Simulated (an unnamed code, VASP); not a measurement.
# As2O5 (P2_12_12_1): VASP beside the unnamed code, part 2 of 3

One calculation is typed for both programs; each brings its own data sets. How far apart do they land? Of the first pair: The structure shown is the start of the unnamed-code relaxation below; VASP solves that cell, so the two are compared at the walk's first step.

VASP 6.6.1 and the unnamed code.

So far: The starting structure; the unnamed code: relaxation, PBEsol.

### Step 3. VASP: single point, PBEsol, start cell, pair 1

Level of this step: PBEsol; plane waves and PAW (As, O) (VASP).

The same cell, functional, mesh and smearing now go to VASP, with its own data sets.

Lines of VASP's logs that name or quote its potential files are left out.

File INCAR:

```
SYSTEM = As2O5
PREC = Accurate
ENCUT = 520
EDIFF = 1E-06
NELM = 120
ISMEAR = -1
SIGMA = 0.01
LREAL = .FALSE.
ALGO = Normal
GGA = PS
NBANDS = 100
LORBIT = 11
LWAVE = .FALSE.
LCHARG = .FALSE.
ISIF = 2
LASPH = .TRUE.
GGA_COMPAT = .FALSE.
EFERMI = MIDGAP
KPAR = 4
```

File POSCAR:

```
As2O5
1.0
    4.6401800000      0.0000000000      0.0000000000
    0.0000000000      8.5405000000      0.0000000000
    0.0000000000      0.0000000000      8.6746630000
As O
8 20
Direct
    0.8816436000      0.0329847199      0.7156347457
    0.3816436000      0.4670152801      0.2843652543
    0.1183566155      0.5329847199      0.7843652543
    0.6183566155      0.9670152801      0.2156347457
    0.8767848446      0.6526485569      0.0983070754
    0.3767848446      0.8473514431      0.9016929246
    0.1232153710      0.1526485569      0.4016929246
    0.6232153710      0.3473514431      0.5983070754
    0.0517484774      0.5054941748      0.9763586493
    0.5517484774      0.9945058252      0.0236413507
    0.9482517380      0.0054941748      0.5236413507
    0.4482517381      0.4945058252      0.4763586493
    0.2054884725      0.7248731339      0.7533088317
    0.7054884724      0.7751268661      0.2466911683
    0.7945117431      0.2248731339      0.7466911683
    0.2945117431      0.2751268661      0.2533088317
    0.8963075247      0.3140113576      0.4546075738
    0.3963075247      0.1859886424      0.5453924262
    0.1036926908      0.8140113576      0.0453924262
    0.6036926908      0.6859886424      0.9546075738
    0.1289397179      0.6058249517      0.2577062648
    0.6289397178      0.8941750483      0.7422937352
    0.8710604976      0.1058249517      0.2422937352
    0.3710604977      0.3941750483      0.7577062648
    0.6683539755      0.4812139804      0.1655356813
    0.1683539755      0.0187860196      0.8344643187
    0.3316462400      0.9812139804      0.3344643187
    0.8316462400      0.5187860196      0.6655356813
```

File KPOINTS:

```
Automatic mesh
0
Gamma
6 3 3
0 0 0
```

PAW data sets: As and O (PBE family, release 64).

Started as:

```sh
$ mpirun -np 4 vasp_std
```

Numbers of over 12 decimals in the logs are rounded to 6 here.

Output:

```text
[banner, memory and clock lines left out]
running    4 mpi-ranks, on    1 nodes
 distrk:  each k-point on    1 cores,    4 groups
 distr:  one band on    1 cores,    1 groups

 POSCAR found type information on POSCAR AsO
 POSCAR found :  2 types and      28 ions
|                                                                             |
|               ----> ADVICE to this user running VASP <----                  |
|                                                                             |
|     You have a (more or less) 'large supercell' and for larger cells it     |
|     might be more efficient to use real-space projection operators.         |
|     Therefore, try LREAL= Auto in the INCAR file.                           |
|     Mind: For very accurate calculation, you might also keep the            |
|     reciprocal projection scheme (i.e. LREAL=.FALSE.).                      |
|                                                                             |

|                                                                             |
|               ----> ADVICE to this user running VASP <----                  |
|                                                                             |
|     You enforced a specific xc type in the INCAR file but a different       |
|     [... a line on the potential file left out ...]
|     I HOPE YOU KNOW WHAT YOU ARE DOING!                                     |
|                                                                             |

 LDA part: xc-table for (Slater+PW92), standard interpolation
 POSCAR, INCAR and KPOINTS ok, starting setup
 FFT: planning ... GRIDC
 FFT: planning ... GRID_SOFT
 FFT: planning ... GRID
 WAVECAR not read
 entering main loop
       N       E                     dE             d eps       ncg     rms          rms(c)
DAV:   1     0.107608455796E+04    0.10761E+04   -0.85441E+04  3216   0.151E+03
DAV:   2    -0.122091679878E+03   -0.11982E+04   -0.11689E+04  3976   0.341E+02
DAV:   3    -0.201270721374E+03   -0.79179E+02   -0.78144E+02  3824   0.917E+01
DAV:   4    -0.202732768479E+03   -0.14620E+01   -0.14532E+01  3936   0.130E+01
DAV:   5    -0.202765086323E+03   -0.32318E-01   -0.32239E-01  3736   0.180E+00    0.353E+01
DAV:   6    -0.177202642660E+03    0.25562E+02   -0.96516E+01  3600   0.308E+01    0.152E+01
DAV:   7    -0.176882280498E+03    0.32036E+00   -0.55490E+00  3760   0.733E+00    0.605E+00
DAV:   8    -0.176615334008E+03    0.26695E+00   -0.29689E-01  3776   0.219E+00    0.225E+00
DAV:   9    -0.176574879079E+03    0.40455E-01   -0.60980E-02  3760   0.110E+00    0.250E-01
DAV:  10    -0.176576003902E+03   -0.11248E-02   -0.10317E-02  3768   0.376E-01    0.219E-01
DAV:  11    -0.176576268330E+03   -0.26443E-03   -0.10430E-03  3784   0.162E-01    0.980E-02
DAV:  12    -0.176576384221E+03   -0.11589E-03   -0.22867E-04  3704   0.656E-02    0.303E-02
DAV:  13    -0.176576399520E+03   -0.15299E-04   -0.71102E-05  3760   0.336E-02    0.133E-02
DAV:  14    -0.176576400152E+03   -0.63124E-06   -0.86561E-06  3888   0.178E-02
   1 F= -.17657640E+03 E0= -.17657640E+03  d E =0.000000E+00
```

Hardware: 4 MPI ranks of AMD EPYC 7R43 (Zen 3), shared host.

From OUTCAR (step 3):

```text
ion  position               nearest neighbor table
   1  0.882  0.033  0.716-  22 1.68  26 1.69  15 1.71  11 1.71
   2  0.382  0.467  0.284-  21 1.68  25 1.69  16 1.71  12 1.71
   3  0.118  0.533  0.784-  24 1.68  28 1.69  13 1.71   9 1.71
   4  0.618  0.967  0.216-  23 1.68  27 1.69  14 1.71  10 1.71
   5  0.877  0.653  0.098-  19 1.79  20 1.80   9 1.83  14 1.84  25 1.85  21 1.85
   6  0.377  0.847  0.902-  20 1.79  19 1.80  10 1.83  13 1.84  26 1.85  22 1.85
   7  0.123  0.153  0.402-  17 1.79  18 1.80  11 1.83  16 1.84  27 1.85  23 1.85
   8  0.623  0.347  0.598-  18 1.79  17 1.80  12 1.83  15 1.84  28 1.85  24 1.85
   9  0.052  0.505  0.976-   3 1.71   5 1.83
  10  0.552  0.995  0.024-   4 1.71   6 1.83
  11  0.948  0.005  0.524-   1 1.71   7 1.83
  12  0.448  0.495  0.476-   2 1.71   8 1.83
  13  0.205  0.725  0.753-   3 1.71   6 1.84
  14  0.705  0.775  0.247-   4 1.71   5 1.84
  15  0.795  0.225  0.747-   1 1.71   8 1.84
  16  0.295  0.275  0.253-   2 1.71   7 1.84
  17  0.896  0.314  0.455-   7 1.79   8 1.80
  18  0.396  0.186  0.545-   8 1.79   7 1.80
  19  0.104  0.814  0.045-   5 1.79   6 1.80
  20  0.604  0.686  0.955-   6 1.79   5 1.80
  21  0.129  0.606  0.258-   2 1.68   5 1.85
  22  0.629  0.894  0.742-   1 1.68   6 1.85
  23  0.871  0.106  0.242-   4 1.68   7 1.85
  24  0.371  0.394  0.758-   3 1.68   8 1.85
  25  0.668  0.481  0.166-   2 1.69   5 1.85
  26  0.168  0.019  0.834-   1 1.69   6 1.85
  27  0.332  0.981  0.334-   4 1.69   7 1.85
  28  0.832  0.519  0.666-   3 1.69   8 1.85

  LATTYP: Found a simple orthorhombic cell.
 ALAT       =     4.6401800000
 B/A-ratio  =     1.8405535992
 C/A-ratio  =     1.8694669172

 Subroutine GETGRP returns: Found  4 space group operations
 (whereof  1 operations were pure point group operations)

The static configuration has the point symmetry C_1 .
 The point group associated with its full space group is D_2 .

 Found     16 irreducible k-points:

   k-points           NKPTS =     16   k-points in BZ     NKDIM =     16   number of bands    NBANDS=    100

   dimension x,y,z NGX =    36 NGY =   64 NGZ =   70
   dimension x,y,z NGXF=    72 NGYF=  128 NGZF=  140

   ENCUT  =  520.0 eV  38.22 Ry    6.18 a.u.   8.63 15.88 16.13*2*pi/ulx,y,z

   NELECT =     160.0000    total number of electrons

 k-points in reciprocal lattice and weights: Automatic mesh
   0.00000000  0.00000000  0.00000000       0.019
   0.16666667  0.00000000  0.00000000       0.037
   0.33333333  0.00000000  0.00000000       0.037
   0.50000000  0.00000000  0.00000000       0.019
   0.00000000  0.33333333  0.00000000       0.037
   0.16666667  0.33333333  0.00000000       0.074
   0.33333333  0.33333333  0.00000000       0.074
   0.50000000  0.33333333  0.00000000       0.037
   0.00000000  0.00000000  0.33333333       0.037
[...]
0.33333333  0.33333333  0.33333333       0.148
   0.50000000  0.33333333  0.33333333       0.074

 average (electrostatic) potential at core
       1 -53.6733       2 -53.6733       3 -53.6733       4 -53.6733       5 -53.8303
       6 -53.8303       7 -53.8303       8 -53.8303       9 -73.0285      10 -73.0285
      11 -73.0285      12 -73.0285      13 -73.0496      14 -73.0496      15 -73.0496
      16 -73.0496      17 -72.2690      18 -72.2690      19 -72.2690      20 -72.2690
      21 -72.8691      22 -72.8691      23 -72.8691      24 -72.8691      25 -72.8877
      26 -72.8877      27 -72.8877      28 -72.8877

 E-fermi :   2.4944

 k-point     1 :       0.0000    0.0000    0.0000
  band No.  band energies     occupation
    ...
     76       0.6665      2.00000
     77       0.7601      2.00000
     78       0.7739      2.00000
     79       1.4322      2.00000
     80       1.5941      2.00000
     81       3.3946      0.00000
     82       5.5627      0.00000
     83       5.6182      0.00000
     84       5.7733      0.00000
     85       6.8737      0.00000
    ...

 k-point     2 :       0.1667    0.0000    0.0000
  band No.  band energies     occupation
    ...
     76       0.7105      2.00000
     77       0.7948      2.00000
     78       0.8438      2.00000
     79       1.3723      2.00000
     80       1.5364      2.00000
     81       3.8632      0.00000
     82       5.0222      0.00000
     83       5.6217      0.00000
     84       6.3214      0.00000
     85       6.6047      0.00000
    ...

 k-point     3 :       0.3333    0.0000    0.0000
  band No.  band energies     occupation
    ...
     76       0.6831      2.00000
     77       0.8639      2.00000
     78       1.0180      2.00000
     79       1.2239      2.00000
     80       1.3600      2.00000
     81       4.8426      0.00000
     82       4.8844      0.00000
     83       5.2373      0.00000
     84       5.9209      0.00000
     85       6.6223      0.00000
    ...

  Total        8.7099722     10.6306364     10.0386463      0.0000000      0.0000000      0.0000000
  in kB       40.5935110     49.5449174     46.7859011      0.0000000      0.0000000      0.0000000
  external PRESSURE =      45.6414432 kB  Pullay stress =       0.0000000 kB

  energy-cutoff  :      520.00
  volume of cell :      343.77
      direct lattice vectors                 reciprocal lattice vectors
     4.640180000  0.000000000  0.000000000     0.215508881  0.000000000  0.000000000
     0.000000000  8.540500000  0.000000000     0.000000000  0.117089163  0.000000000
     0.000000000  0.000000000  8.674663000     0.000000000  0.000000000  0.115278253

 POSITION                                       TOTAL-FORCE (eV/Angst)
 -----------------------------------------------------------------------------------
      4.09098      0.28171      6.20789        -0.050519      0.045863     -0.044369
      1.77089      3.98854      2.46677        -0.050519     -0.045863      0.044369
      0.54920      4.55196      6.80410         0.050519      0.045863      0.044369
      2.86929      8.25879      1.87056         0.050519     -0.045863     -0.044369
      4.06844      5.57395      0.85278         0.011698      0.104723     -0.110432
      1.74835      7.23680      7.82188         0.011698     -0.104723      0.110432
      0.57174      1.30370      3.48455        -0.011698      0.104723      0.110432
      2.89183      2.96655      5.19011        -0.011698     -0.104723     -0.110432
      0.24012      4.31717      8.46958         0.048420     -0.376540      0.333443
      2.56021      8.49358      0.20508         0.048420      0.376540     -0.333443
      4.40006      0.04692      4.54241        -0.048420     -0.376540     -0.333443
      2.07997      4.22333      4.13225        -0.048420      0.376540      0.333443
      0.95350      6.19078      6.53470        -0.007100      0.331077     -0.380498
      3.27359      6.61997      2.13996        -0.007100     -0.331077      0.380498
      3.68668      1.92053      6.47729         0.007100      0.331077      0.380498
      1.36659      2.34972      2.19737         0.007100     -0.331077     -0.380498
      4.15903      2.68181      3.94357         0.044291      0.281577     -0.206895
      1.83894      1.58844      4.73110         0.044291     -0.281577      0.206895
      0.48115      6.95206      0.39376        -0.044291      0.281577      0.206895
      2.80124      5.85869      8.28090        -0.044291     -0.281577     -0.206895
      0.59830      5.17405      2.23552        -0.211460      0.352692      0.181671
      2.91839      7.63670      6.43915        -0.211460     -0.352692     -0.181671
      4.04188      0.90380      2.10182         0.211460      0.352692     -0.181671
      1.72179      3.36645      6.57285         0.211460     -0.352692      0.181671
      3.10128      4.10981      1.43597         0.305760     -0.240524     -0.276211
      0.78119      0.16044      7.23870         0.305760      0.240524      0.276211
      1.53890      8.38006      2.90137        -0.305760     -0.240524      0.276211
      3.85899      4.43069      5.77330        -0.305760      0.240524     -0.276211
 -----------------------------------------------------------------------------------
    total drift:                               -0.000000     -0.000000      0.000000

  FREE ENERGIE OF THE ION-ELECTRON SYSTEM (eV)
  ---------------------------------------------------
  free  energy   TOTEN  =      -176.5764001515 eV

  energy  without entropy=     -176.5764001515  energy(sigma->0) =     -176.57640015

 total charge
# of ion       s       p       d       tot
------------------------------------------
    1        1.082   1.454   0.431   2.967
    2        1.082   1.454   0.431   2.967
    3        1.082   1.454   0.431   2.967
    4        1.082   1.454   0.431   2.967
    5        1.033   1.284   0.417   2.733
    6        1.033   1.284   0.417   2.733
    7        1.033   1.284   0.417   2.733
    8        1.033   1.284   0.417   2.733
    9        1.576   3.492   0.000   5.068
   10        1.576   3.492   0.000   5.068
   11        1.576   3.492   0.000   5.068
   12        1.576   3.492   0.000   5.068
   13        1.577   3.487   0.000   5.065
   14        1.577   3.487   0.000   5.065
   15        1.577   3.487   0.000   5.065
   16        1.577   3.487   0.000   5.065
   17        1.569   3.507   0.000   5.075
   18        1.569   3.507   0.000   5.075
   19        1.569   3.507   0.000   5.075
   20        1.569   3.507   0.000   5.075
   21        1.574   3.500   0.000   5.075
   22        1.574   3.500   0.000   5.075
   23        1.574   3.500   0.000   5.075
   24        1.574   3.500   0.000   5.075
   25        1.576   3.498   0.000   5.074
   26        1.576   3.498   0.000   5.074
   27        1.576   3.498   0.000   5.074
   28        1.576   3.498   0.000   5.074
--------------------------------------------------
tot         39.948  80.886   3.392 124.226

[... 3 further parts left out ...]
```

The run ends at a pressure of 4.56 GPa, with forces up to 0.51 eV/Å.

### Step 4. Side by side

Known differences besides the potentials themselves: the data sets hold 240 valence electrons in the unnamed code (on its PAW soft_1 files) and 160 in VASP; the cutoff is 420 eV in the unnamed code and 520 eV in VASP; the unnamed code makes its cores anew for this functional, VASP keeps those of its PBE data sets. Total energies have different zeros and are not compared.

Forces on 10 of the 28 atoms, those with the largest forces and the largest differences (eV/Å; atoms numbered as in POSCAR):

| atom | unnamed code x, y, z | VASP x, y, z |
| --- | --- | --- |
| O9 | 0.064, -0.258, 0.017 | 0.048, -0.377, 0.333 |
| O10 | 0.064, 0.258, -0.017 | 0.048, 0.377, -0.333 |
| O11 | -0.064, -0.258, -0.017 | -0.048, -0.377, -0.333 |
| O12 | -0.064, 0.258, 0.017 | -0.048, 0.377, 0.333 |
| O14 | -0.048, -0.009, 0.257 | -0.007, -0.331, 0.380 |
| O15 | 0.048, 0.009, 0.257 | 0.007, 0.331, 0.380 |
| O16 | 0.048, -0.009, -0.257 | 0.007, -0.331, -0.380 |
| O21 | 0.063, 0.046, 0.200 | -0.211, 0.353, 0.182 |
| O22 | 0.063, -0.046, -0.200 | -0.211, -0.353, -0.182 |
| O23 | -0.063, 0.046, -0.200 | 0.211, 0.353, -0.182 |

The forces differ by 168 meV/Å r.m.s., which is 73.5 % of the r.m.s. force of 0.228 eV/Å (both taken over all components).

### Step 5. The unnamed code: relaxation, PBEsol

This run makes the geometry at which the two programs are then compared. The cell compared in this pair holds 345.89 Å³, against 343.77 Å³ for the pair before.

The structure compared here is the end of the unnamed-code relaxation.

This is the run of step 2 again, met here at its other cell.

(Part 2 of 3 ends here.)

[Lines on the potential files, build, host, timing and source positions are cut from VASP's logs without a mark.]

[Logs are printed without paths, hosts, clocks, repeated set-up lines and the standing remarks that a program may print on its own settings, such as how far it seeks lower states.]

[Hosts, paths, dates, database ids (printed as entryN), source tags and the programs' standing remarks are cut or masked in the printed files.]

[VASP runs that did not converge can be left out without a line of their own.]
